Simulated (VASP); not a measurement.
# K2TeBr6 (Fm-3m) in VASP: single point with PBEsol

Aim: the single point of K2TeBr6 with PBEsol.

Everything below comes from runs of VASP 6.6.1. Logs are shortened: lines on timing, memory, paths and dates and some standing lists are left out, and cuts for length are marked.

### Step 1. Starting point

The structure is cubic, space group Fm-3m (No. 225). The conventional cell has a = 10.740 Å, b = 10.740 Å, c = 10.740 Å, α = 90.00°, β = 90.00°, γ = 90.00°. Around K (site symmetry -43m) lie 12 Br at 3.80 Å. Te (site symmetry m-3m) is surrounded by 6 Br at 2.65 Å. Br (site symmetry 4mm) has 1 Te at 2.65 Å as nearest neighbours.

### Step 2. Single point, PBEsol

File INCAR:

```
SYSTEM = K2TeBr6
PREC = Accurate ; ENCUT = 520
EDIFF = 1E-6 ; ISMEAR = -1
SIGMA = 0.0668 ; LREAL = .False.
LASPH = .True. ; NELM = 80
ALGO = Normal ; ISIF = 2
LWAVE = .False. ; LCHARG = .False.
GGA = PS ; NBANDS = 43
```

File KPOINTS:

```
Automatic mesh
0
Gamma
  4 4 4
  0 0 0
```

File POSCAR:

```
K2TeBr6
1.0
    0.0000000000      5.3702180000      5.3702180000
    5.3702180000      0.0000000000      5.3702180000
    5.3702180000      5.3702180000      0.0000000000
K Te Br
2 1 6
Direct
    0.2500000000      0.2500000000      0.2500000000
    0.7500000000      0.7500000000      0.7500000000
    0.0000000000      0.0000000000      0.0000000000
    0.7532000000      0.2468000000      0.2468000000
    0.2468000000      0.7532000000      0.2468000000
    0.2468000000      0.7532000000      0.7532000000
    0.7532000000      0.2468000000      0.7532000000
    0.2468000000      0.2468000000      0.7532000000
    0.7532000000      0.7532000000      0.2468000000
```

Potentials or basis: VASP PAW PBE potentials, release 64 (K_sv, Te, Br).

Run with:

```console
$ cat potpaw_PBE.64/K_sv/POTCAR potpaw_PBE.64/Te/POTCAR potpaw_PBE.64/Br/POTCAR > POTCAR
$ mpirun -np 1 vasp_std > vasp.out
```

OUTCAR:

```text
SYSTEM = K2TeBr6
   PREC = Accurate
   ENCUT = 520
   EDIFF = 1E-6
   ISMEAR = -1
   LREAL = .False.
   LASPH = .True.
   NELM = 80
   ISIF = 2
   GGA = PS

 ion  position               nearest neighbor table
   1  0.250  0.250  0.250-
   2  0.750  0.750  0.750-
   3  0.000  0.000  0.000-   4 2.65   5 2.65   6 2.65   7 2.65   8 2.65   9 2.65
   4  0.753  0.247  0.247-   3 2.65
   5  0.247  0.753  0.247-   3 2.65
   6  0.247  0.753  0.753-   3 2.65
   7  0.753  0.247  0.753-   3 2.65
   8  0.247  0.247  0.753-   3 2.65
   9  0.753  0.753  0.247-   3 2.65

  LATTYP: Found a face centered cubic cell.
 ALAT       =    10.7404360000

  Lattice vectors:

 A1 = (   0.0000000000,   5.3702180000,   5.3702180000)
 A2 = (   5.3702180000,   0.0000000000,   5.3702180000)
 A3 = (   5.3702180000,   5.3702180000,   0.0000000000)

Analysis of symmetry for initial positions (statically):
=====================================================================
 Subroutine PRICEL returns:
 Original cell was already a primitive cell.

 Routine SETGRP: Setting up the symmetry group for a
 face centered cubic supercell.

 Subroutine GETGRP returns: Found 48 space group operations
 (whereof 48 operations were pure point group operations)
 out of a pool of 48 trial point group operations.

The static configuration has the point symmetry O_h .

Analysis of symmetry for dynamics (positions and initial velocities):
=====================================================================
 Subroutine PRICEL returns:
 Original cell was already a primitive cell.

 Routine SETGRP: Setting up the symmetry group for a
 face centered cubic supercell.

 Subroutine GETGRP returns: Found 48 space group operations
 (whereof 48 operations were pure point group operations)
 out of a pool of 48 trial point group operations.

The dynamic configuration has the point symmetry O_h .

 Subroutine INISYM returns: Found 48 space group operations
 (whereof 48 operations are pure point group operations),
 and found     1 'primitive' translations

----------------------------------------------------------------------------------------

[... 89 lines left out ...]
   EDIFF  = 0.1E-05   stopping-criterion for ELM
   LREAL  =      F    real-space projection
   EDIFFG = 0.1E-04   stopping-criterion for IOM
   NSW    =      0    number of steps for IOM
   IBRION =     -1    ionic relax: 0-MD 1-quasi-New 2-CG
   NFREE  =      0    steps in history (QN), initial steepest desc. (CG)
   ISIF   =      2    stress and relaxation
   ISYM   =      2    0-nonsym 1-usesym 2-fastsym
   POTIM  = 0.5000    time-step for ionic-motion
   TEBEG  =    0.0;   TEEND  =   0.0 temperature during run
   PSTRESS=    0.0 pullay stress
   NELECT =      66.0000    total number of electrons
   NUPDOWN=      -1.0000    fix difference up-down
   EMIN   =  10.00;   EMAX   =-10.00  energy-range for DOS
   EFERMI =   0.00;   METHOD = LEGACY
   ISMEAR =    -1;   SIGMA  =   0.07  broadening in eV -4-tet -1-fermi 0-gaus
   EFERMI_NEDOS =   21; number of points for ismear=-14 and -15
   IALGO  =     38    algorithm
   IMIX   =      4    mixing-type and parameters
     AMIX     =   0.40;   BMIX     =  1.00
     AMIX_MAG =   1.60;   BMIX_MAG =  1.00
  volume/ion in A,a.u.               =      34.42       232.25
  Fermi-wavevector in a.u.,A,eV,Ry     =   0.977809  1.847792 13.008684  0.956111
  Thomas-Fermi vector in A             =   2.108536
   LORBIT       =      0    0 simple, 1 ext, 2 COOP (PROOUT), +10 PAW based schemes
   GGA     = PS    functional components
   LHFCALC =     F    Hartree Fock is set to
   AEXX    =    0.0000 exact exchange contribution
   IVDW    =     0    specifies the selected vdW correction
   LEPSILON=     F    determine dielectric tensor
   LRPA    =     F    only Hartree local field effects (RPA)
 non-spin polarized calculation
  energy-cutoff  :      520.00
  volume of cell :      309.75
 maximum number of plane-waves:      8388
   NGX = 29   NGY = 29   NGZ = 29

 number of electron      66.0000001 magnetization

 Free energy of the ion-electron system (eV)
  ---------------------------------------------------
  ext. energy  EPLUGINS =         0.00000000
  ---------------------------------------------------
  free energy    TOTEN  =       -25.87731189 eV

  energy without entropy =      -25.87731172  energy(sigma->0) =      -25.87731181

 E-fermi :   1.3522     XC(G=0):  -7.9525

 val. band max:        0.3232540876   @ k =  -0.2500   0.5000   0.2500
 cond. band min:       2.3057024129   @ k =   0.5000   0.0000   0.0000
 fundamental gap:      1.9824483253
 Fermi energy:         1.3522135073

 k-point     1 :       0.0000    0.0000    0.0000
  band No.  band energies     occupation
      1     -28.8405      2.00000
      2     -28.8399      2.00000
      3     -14.8057      2.00000
      4     -13.5967      2.00000
      5     -13.5967      2.00000
      6     -13.5967      2.00000
[... 357 lines left out ...]
     42       7.2947      0.00000
     43       7.3533      0.00000

------------------------ aborting loop because EDIFF is reached ----------------------------------------

  FORCE on cell =-STRESS in cart. coord.  units (eV):
  Direction    XX          YY          ZZ          XY          YZ          ZX
  --------------------------------------------------------------------------------------
  -------------------------------------------------------------------------------------
  Total        1.5408087      1.5408087      1.5408087     -0.0000000      0.0000000      0.0000000
  in kB        7.9699125      7.9699125      7.9699125     -0.0000000      0.0000000      0.0000000
  external PRESSURE =       7.9699125 kB  Pullay stress =       0.0000000 kB

 VOLUME and BASIS-vectors are now :
 -----------------------------------------------------------------------------
  energy-cutoff  :      520.00
  volume of cell :      309.75
      direct lattice vectors                 reciprocal lattice vectors
     0.000000000  5.370218000  5.370218000    -0.093106090  0.093106090  0.093106090
     5.370218000  0.000000000  5.370218000     0.093106090 -0.093106090  0.093106090
     5.370218000  5.370218000  0.000000000     0.093106090  0.093106090 -0.093106090

 POSITION                                       TOTAL-FORCE (eV/Angst)
 -----------------------------------------------------------------------------------
      2.68511      2.68511      2.68511        -0.000000      0.000000      0.000000
      8.05533      8.05533      8.05533        -0.000000      0.000000      0.000000
      0.00000      0.00000      0.00000        -0.000000      0.000000      0.000000
      2.65074      5.37022      5.37022         0.512709      0.000000      0.000000
      5.37022      2.65074      5.37022        -0.000000      0.512709      0.000000
      8.08970      5.37022      5.37022        -0.512709      0.000000      0.000000
      5.37022      8.08970      5.37022        -0.000000     -0.512709      0.000000
      5.37022      5.37022      2.65074        -0.000000      0.000000      0.512709
      5.37022      5.37022      8.08970        -0.000000      0.000000     -0.512709
 -----------------------------------------------------------------------------------
    total drift:                               -0.000000     -0.000000      0.000000

  FREE ENERGIE OF THE ION-ELECTRON SYSTEM (eV)
  ---------------------------------------------------
  free  energy   TOTEN  =       -25.8773118944 eV

  energy  without entropy=      -25.8773117189  energy(sigma->0) =      -25.87731181
```

OSZICAR:

```text
N       E                     dE             d eps       ncg     rms          rms(c)
DAV:   1     0.475653672095E+03    0.47565E+03   -0.27635E+04   688   0.130E+03
DAV:   2     0.154915301274E+02   -0.46016E+03   -0.44822E+03   944   0.284E+02
DAV:   3    -0.262944356466E+02   -0.41786E+02   -0.41588E+02   976   0.810E+01
DAV:   4    -0.271302113196E+02   -0.83578E+00   -0.83352E+00   880   0.126E+01
DAV:   5    -0.271884880751E+02   -0.58277E-01   -0.58267E-01  1040   0.213E+00    0.227E+01
DAV:   6    -0.259229555988E+02    0.12655E+01   -0.18432E+00   730   0.507E+00    0.130E+01
DAV:   7    -0.258871230167E+02    0.35833E-01   -0.10563E+00   824   0.294E+00    0.127E+01
DAV:   8    -0.258927659819E+02   -0.56430E-02   -0.53706E-02   909   0.803E-01    0.111E+01
DAV:   9    -0.258768452908E+02    0.15921E-01   -0.30270E-02   794   0.708E-01    0.474E+00
DAV:  10    -0.258776504498E+02   -0.80516E-03   -0.11477E-02   813   0.347E-01    0.855E-01
DAV:  11    -0.258774551733E+02    0.19528E-03   -0.33927E-04   816   0.768E-02    0.542E-01
DAV:  12    -0.258773267934E+02    0.12838E-03   -0.48015E-04   821   0.798E-02    0.400E-01
DAV:  13    -0.258773145907E+02    0.12203E-04   -0.25262E-04   813   0.609E-02    0.192E-01
DAV:  14    -0.258773118339E+02    0.27568E-05   -0.39849E-05   824   0.242E-02    0.212E-02
DAV:  15    -0.258773118944E+02   -0.60479E-07   -0.36544E-06   741   0.809E-03
   1 F= -.25877312E+02 E0= -.25877312E+02  d E =-.175465E-06
```

stdout:

```text
POSCAR found type information on POSCAR K TeBr
 POSCAR found :  3 types and       9 ions
 scaLAPACK will be used
 -----------------------------------------------------------------------------
|                                                                             |
|                                                                             |
|     You enforced a specific xc type in the INCAR file but a different       |
|     I HOPE YOU KNOW WHAT YOU ARE DOING!                                     |
|                                                                             |
 -----------------------------------------------------------------------------

 LDA part: xc-table for (Slater+PW92), standard interpolation
 POSCAR, INCAR and KPOINTS ok, starting setup
 FFT: planning ... GRIDC
 FFT: planning ... GRID_SOFT
 FFT: planning ... GRID
 WAVECAR not read
 entering main loop
```

Wall time 85 s (1 thread of Intel Xeon 6975P-C (Granite Rapids), shared host); peak memory 0.44 GiB.

What came out:

```
Free energy            : -25.8773 eV
Pressure               : 0.8 GPa
Largest force          : 0.513 eV/Å
Band gap on the k mesh : 1.98 eV, indirect (least direct gap 2.27 eV)
```

Forces in eV/Å, atoms in the order of the input:
```
K    0.000  0.000  0.000
K    0.000  0.000  0.000
Te   0.000  0.000  0.000
Br   0.513  0.000  0.000
Br   0.000  0.513  0.000
Br  -0.513  0.000  0.000
Br   0.000 -0.513  0.000
Br   0.000  0.000  0.513
Br   0.000  0.000 -0.513
```

Levels at points of the mesh, in eV from the valence-band top:
| k point | band 29 | band 30 | band 31 | band 32 | band 33 | band 34 | band 35 | band 36 | band 37 | band 38 |
| --- | --- | --- | --- | --- | --- | --- | --- | --- | --- | --- |
| (0.00, 0.00, 0.00) | -1.24 | -1.24 | -0.56 | -0.56 | -0.56 | 2.56 | 2.56 | 2.56 | 3.62 | 4.74 |
| (0.50, 0.00, 0.00) | -1.06 | -0.92 | -0.92 | -0.89 | -0.29 | 1.98 | 3.35 | 3.35 | 5.08 | 5.27 |
| (0.50, 0.50, 0.00) | -1.48 | -1.29 | -1.29 | -0.58 | 0.00 | 2.94 | 2.94 | 3.19 | 5.62 | 5.75 |

Caveat: the PAW data sets were made with another functional, which shifts forces and pressure a little; spin-orbit coupling is left out, which moves the levels of the heavy elements.
